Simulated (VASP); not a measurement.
Input of a VASP 6.6.1 run:

INCAR

```
PREC     = Accurate       # precision mode
ENCUT    = 520            # plane-wave cutoff, eV
EDIFF    = 1E-7           # SCF threshold, eV
ISMEAR   = -1             # smearing method
SIGMA    = 0.05           # smearing width, eV
LREAL    = F              # projectors in reciprocal space
LASPH    = T              # aspherical terms in the spheres
NELM     = 80             # most SCF steps
ALGO     = Normal         # electronic algorithm
ISIF     = 2              # what is computed and relaxed
LWAVE    = F              # write WAVECAR
LCHARG   = F              # write CHGCAR
GGA      = PE             # functional
NBANDS   = 34             # bands
```

File KPOINTS:

```
regular mesh
0
Gamma
  4 4 6
```

File POSCAR:

```
Te3Se
1.0
    7.8600859342      0.0000000000      0.0000000000
   -3.9300429671      6.8070340950      0.0000000000
    0.0000000000      0.0000000000      4.3021640000
Te Se
6 2
Direct
    0.1678150000      0.3419680000      0.2539420000
    0.1690150000      0.8283350000      0.2438420000
    0.6621810000      0.8309600000      0.2598800000
    0.8356770000      0.6565060000      0.7404500000
    0.8261970000      0.1698010000      0.7518250000
    0.3413630000      0.1725950000      0.7564710000
    0.3319600000      0.6640790000      0.7490890000
    0.6707290000      0.3319960000      0.2495950000
```

Potentials or basis: VASP PAW PBE potentials, release 64 (Te, Se).

Command:

```console
$ cat potpaw_PBE.64/Te/POTCAR potpaw_PBE.64/Se/POTCAR > POTCAR
$ mpirun -np 1 vasp_std > vasp.out
```

Estimate the pressure.

0.1 GPa.

What does it give for the band gap on the k mesh?

None (metal or under the smearing width).

Estimate the largest force.

0.137 eV/Å.

Forces in eV/Å, atoms in the order of the input:
```
Te   0.102  0.073 -0.055
Te   0.055  0.050  0.009
Te  -0.067 -0.030 -0.073
Te  -0.055 -0.011  0.091
Te  -0.021 -0.070  0.021
Te  -0.010  0.006  0.000
Se   0.064 -0.019  0.027
Se  -0.068  0.002 -0.020
```

The run has no spin-orbit coupling, so splittings on Te are missing.

Timing: the PBE single point behind this (8 atoms in its input) took 4.8 min of wall time on one MPI rank of Intel Xeon Platinum 8488C (Sapphire Rapids). The host was shared, so the time is rough.
